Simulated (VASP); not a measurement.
# InAs: accuracy against cost in the smearing and plane-wave cutoff, part 2 of 3

How sensitive are energy, pressure and forces of InAs to the smearing and plane-wave cutoff? The atoms are off their equilibrium sites, so that forces can be compared too. The series runs use LDA. The atoms of the start are displaced at random from the sites of a F-43m cell.

VASP 6.6.1; LDA; plane waves and PAW (In_d, As).

Still holding for the runs below: Spin-orbit coupling is off here; with elements this heavy it splits and shifts levels by tenths of an eV or more.

So far. Step 6 (Smearing: ISMEAR = -1, SIGMA = 0.5): Against the run before the energy at zero width moves by +35.65 meV an atom and the pressure by +0.81 GPa, after 13 cycles in 18 s. The entropy term T·S comes to 183.37 meV an atom in size.

The database entry behind the starting cell differs from later determinations by our own check (about 0.4 % short), so it need not match the best structure at ambient conditions.

### Step 7. Smearing: ISMEAR = 1, SIGMA = 0.01

File INCAR:

```
SYSTEM = InAs
PREC = Accurate
ENCUT = 400
EDIFF = 1E-06
NELM = 100
ISMEAR = 1
SIGMA = 0.01
LREAL = .FALSE.
ALGO = Normal
GGA = CA
NBANDS = 15
LORBIT = 11
LWAVE = .FALSE.
LCHARG = .FALSE.
KPAR = 2
ISIF = 2
```

File POSCAR:

```
InAs
1.0
    0.0000000000      3.0180000000      3.0180000000
    3.0180000000      0.0000000000      3.0180000000
    3.0180000000      3.0180000000      0.0000000000
In As
1 1
Direct
    0.0064250000     -0.0047280000     -0.0040950000
    0.2592530000      0.2470640000      0.2471870000
```

File KPOINTS:

```
Automatic mesh
0
Gamma
7 7 7
0 0 0
```

PAW data sets: In_d and As (PBE family, release 64).

Started as:

```sh
$ mpirun -np 2 vasp_std
```

The program printed:

```text
[... set-up lines as in an earlier step ...]
 entering main loop
       N       E                     dE             d eps       ncg     rms          rms(c)
DAV:   1     0.104156820301E+03    0.10416E+03   -0.72377E+03  5203   0.107E+03
DAV:   2    -0.240977519422E+01   -0.10657E+03   -0.10245E+03  5580   0.275E+02
DAV:   3    -0.925973066848E+01   -0.68500E+01   -0.68146E+01  6630   0.747E+01
DAV:   4    -0.942729895432E+01   -0.16757E+00   -0.16753E+00  6251   0.131E+01
[...]
DAV:  11    -0.906249159987E+01   -0.16786E-05   -0.28660E-05  6441   0.111E-01    0.749E-02
DAV:  12    -0.906249039989E+01    0.12000E-05   -0.36944E-06  5818   0.236E-02    0.835E-03
DAV:  13    -0.906249037666E+01    0.23227E-07   -0.49649E-07  3749   0.422E-03
   1 F= -.90624904E+01 E0= -.90624912E+01  d E =0.245528E-05
```

Wall time 18 s (2 MPI ranks of Intel Xeon 6975P-C (Granite Rapids), shared host); peak memory 0.41 GiB; 34 s of CPU time.

OUTCAR, selected parts (step 7):

```text
  Total        0.0047101      0.0048013      0.0050939     -0.1136496     -0.0746498     -0.1008088
  in kB        0.1372625      0.1399212      0.1484488     -3.3120035     -2.1754613     -2.9377952
  external PRESSURE =       0.1418775 kB  Pullay stress =       0.0000000 kB

 POSITION                                       TOTAL-FORCE (eV/Angst)
 -----------------------------------------------------------------------------------
      6.00937      3.02503      3.02312         0.061744      0.085815      0.097618
      1.49165      1.52844      1.52806        -0.061744     -0.085815     -0.097618
 -----------------------------------------------------------------------------------
    total drift:                                0.000953      0.000066      0.000060

  FREE ENERGIE OF THE ION-ELECTRON SYSTEM (eV)
  ---------------------------------------------------
  free  energy   TOTEN  =        -9.0624903767 eV

  energy  without entropy=       -9.0624928319  energy(sigma->0) =       -9.06249120

[... 2 parts as in an earlier step ...]

[... 1 further part left out ...]
[key lines of the parts left out:]
E-fermi :   4.2678
```

Methfessel-Paxton smearing is not meant for a cell with a gap.

Against the first of the series the energy at zero width stays within 0.01 meV an atom and the pressure within 0.01 GPa, after 13 cycles in 18 s. The entropy term T·S comes to 0.00 meV an atom in size.

### Step 8. Smearing: ISMEAR = 1, SIGMA = 0.05

Changes to INCAR since step 7:

```diff
@@ -6,3 +6,3 @@
 ISMEAR = 1
-SIGMA = 0.01
+SIGMA = 0.05
 LREAL = .FALSE.
```

POSCAR is that of step 7.

KPOINTS is that of step 7.

Started as:

```sh
$ mpirun -np 2 vasp_std
```

The program printed:

```text
[... set-up lines as in an earlier step ...]
 entering main loop
       N       E                     dE             d eps       ncg     rms          rms(c)
DAV:   1     0.104156752400E+03    0.10416E+03   -0.72377E+03  5203   0.107E+03
DAV:   2    -0.240984098874E+01   -0.10657E+03   -0.10245E+03  5580   0.275E+02
DAV:   3    -0.925975897132E+01   -0.68499E+01   -0.68146E+01  6630   0.747E+01
DAV:   4    -0.942732958747E+01   -0.16757E+00   -0.16753E+00  6251   0.131E+01
[...]
DAV:  11    -0.906247206597E+01   -0.16980E-05   -0.28964E-05  6441   0.111E-01    0.755E-02
DAV:  12    -0.906247081875E+01    0.12472E-05   -0.37848E-06  5832   0.240E-02    0.829E-03
DAV:  13    -0.906247079672E+01    0.22031E-07   -0.50547E-07  3721   0.426E-03
   1 F= -.90624708E+01 E0= -.90624698E+01  d E =-.306625E-05
```

It took 18 s on 2 MPI ranks; peak memory 0.4 GiB; 35 s of CPU time.

Parts of OUTCAR (step 8):

```text
  Total        0.0053016      0.0047129      0.0045984     -0.1132942     -0.0739139     -0.1003576
  in kB        0.1544993      0.1373452      0.1340088     -3.3016464     -2.1540159     -2.9246444
  external PRESSURE =       0.1419511 kB  Pullay stress =       0.0000000 kB

 POSITION                                       TOTAL-FORCE (eV/Angst)
 -----------------------------------------------------------------------------------
      6.00937      3.02503      3.02312         0.062881      0.086495      0.098127
      1.49165      1.52844      1.52806        -0.062881     -0.086495     -0.098127
 -----------------------------------------------------------------------------------
    total drift:                                0.000953      0.000065      0.000059

  FREE ENERGIE OF THE ION-ELECTRON SYSTEM (eV)
  ---------------------------------------------------
  free  energy   TOTEN  =        -9.0624707967 eV

  energy  without entropy=       -9.0624677305  energy(sigma->0) =       -9.06246977

[... 2 parts as in an earlier step ...]

[... 1 further part left out ...]
[key lines of the parts left out:]
E-fermi :   4.2908
```

Against the run before the energy at zero width moves by +0.01 meV an atom while the pressure stays within 0.01 GPa, after 13 cycles in 18 s. The entropy term T·S comes to 0.00 meV an atom in size.

### Step 9. Smearing: ISMEAR = 1, SIGMA = 0.1

Changes to INCAR since step 8:

```diff
@@ -6,3 +6,3 @@
 ISMEAR = 1
-SIGMA = 0.05
+SIGMA = 0.1
 LREAL = .FALSE.
```

POSCAR is that of step 8.

KPOINTS is that of step 8.

Started as:

```sh
$ mpirun -np 2 vasp_std
```

The program printed:

```text
[... set-up lines as in an earlier step ...]
 entering main loop
       N       E                     dE             d eps       ncg     rms          rms(c)
DAV:   1     0.104156799710E+03    0.10416E+03   -0.72377E+03  5203   0.107E+03
DAV:   2    -0.240992312540E+01   -0.10657E+03   -0.10246E+03  5580   0.275E+02
DAV:   3    -0.925981572536E+01   -0.68499E+01   -0.68146E+01  6630   0.747E+01
DAV:   4    -0.942738526647E+01   -0.16757E+00   -0.16753E+00  6251   0.131E+01
[...]
DAV:  11    -0.906251610801E+01   -0.17156E-05   -0.29152E-05  6434   0.112E-01    0.755E-02
DAV:  12    -0.906251482741E+01    0.12806E-05   -0.38291E-06  5832   0.243E-02    0.826E-03
DAV:  13    -0.906251480566E+01    0.21759E-07   -0.51180E-07  3721   0.428E-03
   1 F= -.90625148E+01 E0= -.90624736E+01  d E =-.123732E-03
```

Elapsed: 18 s, on 2 MPI ranks; peak memory 0.41 GiB; 35 s of CPU time.

Parts of OUTCAR (step 9):

```text
  Total        0.0057018      0.0046042      0.0041847     -0.1112747     -0.0722110     -0.0984636
  in kB        0.1661635      0.1341776      0.1219517     -3.2427924     -2.1043886     -2.8694495
  external PRESSURE =       0.1407643 kB  Pullay stress =       0.0000000 kB

 POSITION                                       TOTAL-FORCE (eV/Angst)
 -----------------------------------------------------------------------------------
      6.00937      3.02503      3.02312         0.065477      0.089346      0.101145
      1.49165      1.52844      1.52806        -0.065477     -0.089346     -0.101145
 -----------------------------------------------------------------------------------
    total drift:                                0.000954      0.000066      0.000059

  FREE ENERGIE OF THE ION-ELECTRON SYSTEM (eV)
  ---------------------------------------------------
  free  energy   TOTEN  =        -9.0625148057 eV

  energy  without entropy=       -9.0623910739  energy(sigma->0) =       -9.06247356

[... 2 parts as in an earlier step ...]

[... 1 further part left out ...]
[key lines of the parts left out:]
E-fermi :   4.2988
```

Against the run before the energy at zero width stays within 0.01 meV an atom and the pressure within 0.01 GPa, after 13 cycles in 18 s. The entropy term T·S comes to 0.06 meV an atom in size.

### Step 10. Smearing: ISMEAR = 1, SIGMA = 0.2

Changes to INCAR since step 9:

```diff
@@ -6,3 +6,3 @@
 ISMEAR = 1
-SIGMA = 0.1
+SIGMA = 0.2
 LREAL = .FALSE.
```

POSCAR is that of step 9.

KPOINTS is that of step 9.

Started as:

```sh
$ mpirun -np 2 vasp_std
```

The program printed:

```text
[... set-up lines as in an earlier step ...]
 entering main loop
       N       E                     dE             d eps       ncg     rms          rms(c)
DAV:   1     0.104156733277E+03    0.10416E+03   -0.72377E+03  5203   0.107E+03
DAV:   2    -0.241005042129E+01   -0.10657E+03   -0.10246E+03  5580   0.275E+02
DAV:   3    -0.925964095486E+01   -0.68496E+01   -0.68148E+01  6630   0.747E+01
DAV:   4    -0.942723520687E+01   -0.16759E+00   -0.16755E+00  6251   0.131E+01
[...]
DAV:  11    -0.906228944977E+01   -0.16658E-05   -0.28881E-05  6441   0.111E-01    0.754E-02
DAV:  12    -0.906228822541E+01    0.12244E-05   -0.37539E-06  5825   0.240E-02    0.830E-03
DAV:  13    -0.906228820296E+01    0.22448E-07   -0.50272E-07  3735   0.424E-03
   1 F= -.90622882E+01 E0= -.90627299E+01  d E =0.132506E-02
```

It took 18 s on 2 MPI ranks; peak memory 0.41 GiB.

From OUTCAR (step 10):

```text
  Total        0.0042974      0.0031548      0.0027092     -0.1101381     -0.0714470     -0.0974499
  in kB        0.1252351      0.0919386      0.0789525     -3.2096696     -2.0821255     -2.8399080
  external PRESSURE =       0.0987087 kB  Pullay stress =       0.0000000 kB

 POSITION                                       TOTAL-FORCE (eV/Angst)
 -----------------------------------------------------------------------------------
      6.00937      3.02503      3.02312         0.066828      0.091032      0.103002
      1.49165      1.52844      1.52806        -0.066828     -0.091032     -0.103002
 -----------------------------------------------------------------------------------
    total drift:                                0.000954      0.000066      0.000060

  FREE ENERGIE OF THE ION-ELECTRON SYSTEM (eV)
  ---------------------------------------------------
  free  energy   TOTEN  =        -9.0622882030 eV

  energy  without entropy=       -9.0636132614  energy(sigma->0) =       -9.06272989

[... 2 parts as in an earlier step ...]

[... 1 further part left out ...]
[key lines of the parts left out:]
E-fermi :   4.2529
```

Against the run before the energy at zero width moves by -0.13 meV an atom while the pressure stays within 0.01 GPa, after 13 cycles in 18 s. The entropy term T·S comes to 0.66 meV an atom in size.

### Step 11. Smearing: ISMEAR = 1, SIGMA = 0.5

Changes to INCAR since step 10:

```diff
@@ -6,3 +6,3 @@
 ISMEAR = 1
-SIGMA = 0.2
+SIGMA = 0.5
 LREAL = .FALSE.
```

POSCAR is that of step 10.

KPOINTS is that of step 10.

Started as:

```sh
$ mpirun -np 2 vasp_std
```

The program printed:

```text
[... set-up lines as in an earlier step ...]
 entering main loop
       N       E                     dE             d eps       ncg     rms          rms(c)
DAV:   1     0.104156232225E+03    0.10416E+03   -0.72377E+03  5203   0.107E+03
DAV:   2    -0.240819951102E+01   -0.10656E+03   -0.10249E+03  5580   0.275E+02
DAV:   3    -0.925704076872E+01   -0.68488E+01   -0.68156E+01  6630   0.747E+01
DAV:   4    -0.942456694646E+01   -0.16753E+00   -0.16748E+00  6251   0.131E+01
[...]
DAV:  11    -0.905955841067E+01   -0.16899E-05   -0.29333E-05  6441   0.112E-01    0.758E-02
DAV:  12    -0.905955711253E+01    0.12981E-05   -0.38685E-06  5818   0.245E-02    0.823E-03
DAV:  13    -0.905955709097E+01    0.21561E-07   -0.51885E-07  3749   0.431E-03
   1 F= -.90595571E+01 E0= -.90625908E+01  d E =0.910121E-02
```

Wall time 18 s (2 MPI ranks); peak memory 0.41 GiB; 36 s of CPU time.

Parts of OUTCAR (step 11):

```text
  Total       -0.0054401     -0.0065980     -0.0070534     -0.1098884     -0.0712567     -0.0972220
  in kB       -0.1585367     -0.1922796     -0.2055516     -3.2023932     -2.0765792     -2.8332673
  external PRESSURE =      -0.1854560 kB  Pullay stress =       0.0000000 kB

 POSITION                                       TOTAL-FORCE (eV/Angst)
 -----------------------------------------------------------------------------------
      6.00937      3.02503      3.02312         0.066880      0.091106      0.103088
      1.49165      1.52844      1.52806        -0.066880     -0.091106     -0.103088
 -----------------------------------------------------------------------------------
    total drift:                                0.000955      0.000066      0.000059

  FREE ENERGIE OF THE ION-ELECTRON SYSTEM (eV)
  ---------------------------------------------------
  free  energy   TOTEN  =        -9.0595570910 eV

  energy  without entropy=       -9.0686583021  energy(sigma->0) =       -9.06259083

[... 2 parts as in an earlier step ...]

[... 1 further part left out ...]
[key lines of the parts left out:]
E-fermi :   4.3664
```

Against the run before the energy at zero width moves by +0.07 meV an atom and the pressure by -0.03 GPa, after 13 cycles in 18 s. The entropy term T·S comes to 4.55 meV an atom in size.

### Step 12. Smearing: ISMEAR = -5

Changes to INCAR since step 11:

```diff
@@ -5,4 +5,4 @@
 NELM = 100
-ISMEAR = 1
-SIGMA = 0.5
+ISMEAR = -5
+SIGMA = 0.05
 LREAL = .FALSE.
```

POSCAR is that of step 11.

KPOINTS is that of step 11.

Started as:

```sh
$ mpirun -np 2 vasp_std
```

The program printed:

```text
[... set-up lines as in an earlier step ...]
 entering main loop
       N       E                     dE             d eps       ncg     rms          rms(c)
DAV:   1     0.104188383017E+03    0.10419E+03   -0.72377E+03  5203   0.107E+03
DAV:   2    -0.240868901750E+01   -0.10660E+03   -0.10291E+03  5580   0.275E+02
DAV:   3    -0.925973390973E+01   -0.68510E+01   -0.68184E+01  6630   0.747E+01
DAV:   4    -0.942730226061E+01   -0.16757E+00   -0.16753E+00  6251   0.131E+01
[...]
DAV:  11    -0.906249342764E+01   -0.16795E-05   -0.28672E-05  6441   0.111E-01    0.749E-02
DAV:  12    -0.906249222529E+01    0.12023E-05   -0.36980E-06  5818   0.236E-02    0.835E-03
DAV:  13    -0.906249220243E+01    0.22857E-07   -0.49685E-07  3749   0.422E-03
   1 F= -.90624922E+01 E0= -.90624922E+01  d E =0.000000E+00
```

Elapsed: 18 s, on 2 MPI ranks; peak memory 0.41 GiB; 34 s of CPU time.

OUTCAR, selected parts (step 12):

```text
  Total        0.0045474      0.0048270      0.0052324     -0.1135741     -0.0747520     -0.1007829
  in kB        0.1325225      0.1406699      0.1524839     -3.3098043     -2.1784403     -2.9370397
  external PRESSURE =       0.1418921 kB  Pullay stress =       0.0000000 kB

 POSITION                                       TOTAL-FORCE (eV/Angst)
 -----------------------------------------------------------------------------------
      6.00937      3.02503      3.02312         0.061596      0.085852      0.097731
      1.49165      1.52844      1.52806        -0.061596     -0.085852     -0.097731
 -----------------------------------------------------------------------------------
    total drift:                                0.000953      0.000066      0.000060

  FREE ENERGIE OF THE ION-ELECTRON SYSTEM (eV)
  ---------------------------------------------------
  free  energy   TOTEN  =        -9.0624922024 eV

  energy  without entropy=       -9.0624922024  energy(sigma->0) =       -9.06249220

[... 2 parts as in an earlier step ...]

[... 1 further part left out ...]
[key lines of the parts left out:]
E-fermi :   4.2842
```

Against the first of the series the energy at zero width stays within 0.01 meV an atom and the pressure within 0.01 GPa, after 13 cycles in 18 s.

### Step 13. The smearing series as a table

This step: convergence of LDA results with the smearing; plane waves and PAW (VASP 6.6.1).

Derived from the runs above.

Differences are taken from the run with ISMEAR = -1, SIGMA = 0.01. Results of the series, by row:

```tsv
setting	status	energy less the reference (meV/atom)	pressure (GPa)	largest force difference (meV/Å)	gap (eV)	SCF cycles	wall time (s)
ISMEAR = -1, SIGMA = 0.01	converged	0	0.0142	0	0.0625	13	17.4
ISMEAR = -1, SIGMA = 0.05	converged	-0.02249	0.01459	4.726	0.0647	13	17.6
ISMEAR = -1, SIGMA = 0.1	converged	-0.06591	0.01723	5.902	0.0652	13	17.8
ISMEAR = -1, SIGMA = 0.2	converged	1.134	0.0683	5.544	0.0651	13	17.8
ISMEAR = -1, SIGMA = 0.5	converged	36.78	0.8776	1.148	0.0636	13	18
ISMEAR = 1, SIGMA = 0.01	converged	-0.002655	0.01419	0.567	0.0622	13	17.6
ISMEAR = 1, SIGMA = 0.05	converged	0.00806	0.0142	0.57	0.0626	13	17.8
ISMEAR = 1, SIGMA = 0.1	converged	0.006165	0.01408	3.166	0.064	13	18
ISMEAR = 1, SIGMA = 0.2	converged	-0.122	0.009871	4.828	0.0648	13	18
ISMEAR = 1, SIGMA = 0.5	converged	-0.05247	-0.01855	4.914	0.0647	13	18.4
ISMEAR = -5	converged	-0.003155	0.01419	0.715	0.0622	13	18
```

### Step 14. Plane-wave cutoff: ENCUT = 140

This step: LDA; plane waves and PAW (In_d, As) (VASP 6.6.1).

The basis grows with ENCUT, and energy and stress both move with it.

Changes to INCAR since step 12:

```diff
@@ -2,6 +2,6 @@
 PREC = Accurate
-ENCUT = 400
+ENCUT = 140
 EDIFF = 1E-06
 NELM = 100
-ISMEAR = -5
+ISMEAR = -1
 SIGMA = 0.05
```

POSCAR is that of step 12.

KPOINTS is that of step 12.

Started as:

```sh
$ mpirun -np 2 vasp_std
```

The program printed:

```text
[... set-up lines as in an earlier step ...]
 entering main loop
       N       E                     dE             d eps       ncg     rms          rms(c)
DAV:   1     0.454792236732E+02    0.45479E+02   -0.46709E+03  6197   0.387E+02
DAV:   2    -0.230688321380E+01   -0.47786E+02   -0.47188E+02  6581   0.137E+02
DAV:   3    -0.300662279600E+01   -0.69974E+00   -0.69939E+00  5601   0.181E+01
DAV:   4    -0.300873570284E+01   -0.21129E-02   -0.21129E-02  7008   0.102E+00
DAV:   5    -0.300874932729E+01   -0.13624E-04   -0.13625E-04  5650   0.787E-02    0.972E+00
DAV:   6    -0.157256184821E+01    0.14362E+01   -0.25568E+00  6161   0.230E+01    0.393E+00
DAV:   7    -0.140923274422E+01    0.16333E+00   -0.55584E-01  6098   0.758E+00    0.130E+00
DAV:   8    -0.139775965407E+01    0.11473E-01   -0.38613E-02  5300   0.128E+00    0.332E-01
DAV:   9    -0.139766225618E+01    0.97398E-04   -0.15258E-03  6161   0.202E-01    0.147E-01
DAV:  10    -0.139762400287E+01    0.38253E-04   -0.40137E-04  5846   0.991E-02    0.347E-02
DAV:  11    -0.139762500561E+01   -0.10027E-05   -0.30407E-05  6350   0.409E-02    0.104E-02
DAV:  12    -0.139762565139E+01   -0.64579E-06   -0.21509E-06  5685   0.724E-03
   1 F= -.13976257E+01 E0= -.13973266E+01  d E =-.598033E-03
```

Run time: 3.4 s. Hardware: 2 MPI ranks; peak memory 0.22 GiB; 5.2 s of CPU time.

Parts of OUTCAR (step 14):

```text
   ENCUT  =  140.0 eV  10.29 Ry    3.21 a.u.   4.12  4.12  4.12*2*pi/ulx,y,z

   NELECT =      18.0000    total number of electrons

 E-fermi :   4.3137

 k-point     1 :       0.0000    0.0000    0.0000
  band No.  band energies     occupation
    ...
      6      -7.7011      2.00000
      7       3.7570      1.99997
      8       4.2421      1.61417
      9       4.2537      1.53666
     10       4.3194      0.94328
     11       7.9930      0.00000
     12       8.0430      0.00000
     13       8.0523      0.00000
     14      11.4150      0.00000
     15      13.9829      0.00000

  Total      -71.7609155    -71.7609759    -71.7612923     -0.1165797     -0.0745512     -0.1029343
  in kB    -2091.2735800  -2091.2753417  -2091.2845628     -3.3973925     -2.1725880     -2.9997354
  external PRESSURE =   -2091.2778281 kB  Pullay stress =       0.0000000 kB

 POSITION                                       TOTAL-FORCE (eV/Angst)
 -----------------------------------------------------------------------------------
      6.00937      3.02503      3.02312         0.059409      0.085898      0.097069
      1.49165      1.52844      1.52806        -0.059409     -0.085898     -0.097069
 -----------------------------------------------------------------------------------
    total drift:                               -0.005297      0.000279      0.000214

  FREE ENERGIE OF THE ION-ELECTRON SYSTEM (eV)
  ---------------------------------------------------
  free  energy   TOTEN  =        -1.3976256514 eV

  energy  without entropy=       -1.3970276183  energy(sigma->0) =       -1.39732663

[... 5 parts as in an earlier step ...]

[... 11 further parts left out ...]
```

Numbers from this step:

```
SCF cycles                     : 12
free energy (TOTEN)            : -1.398 eV
energy at zero smearing        : -1.397 eV
Fermi energy                   : 4.314 eV
pressure                       : -209.1 GPa
gap on the k-mesh              : 0.06570 eV
least direct gap on the k-mesh : 0.06570 eV
```

The series starts at -0.6987 eV an atom and -209.13 GPa, after 12 cycles in 3.4 s.

(Part 2 of 3 ends here.)

[Lines on the potential files, build, host, timing and source positions are cut from VASP's logs without a mark.]

[Logs are printed without paths, hosts, clocks, repeated set-up lines and the standing remarks that a program may print on its own settings, such as how far it seeks lower states.]

[Hosts, paths, dates, database ids (printed as entryN), source tags and the programs' standing remarks are cut or masked in the printed files.]

[A measured line is paired with the nearest computed mode of its activity, which favours agreement.]

[In band tables of VASP the shares of atoms and orbitals are scaled to a sum of 1 inside the atoms' spheres.]
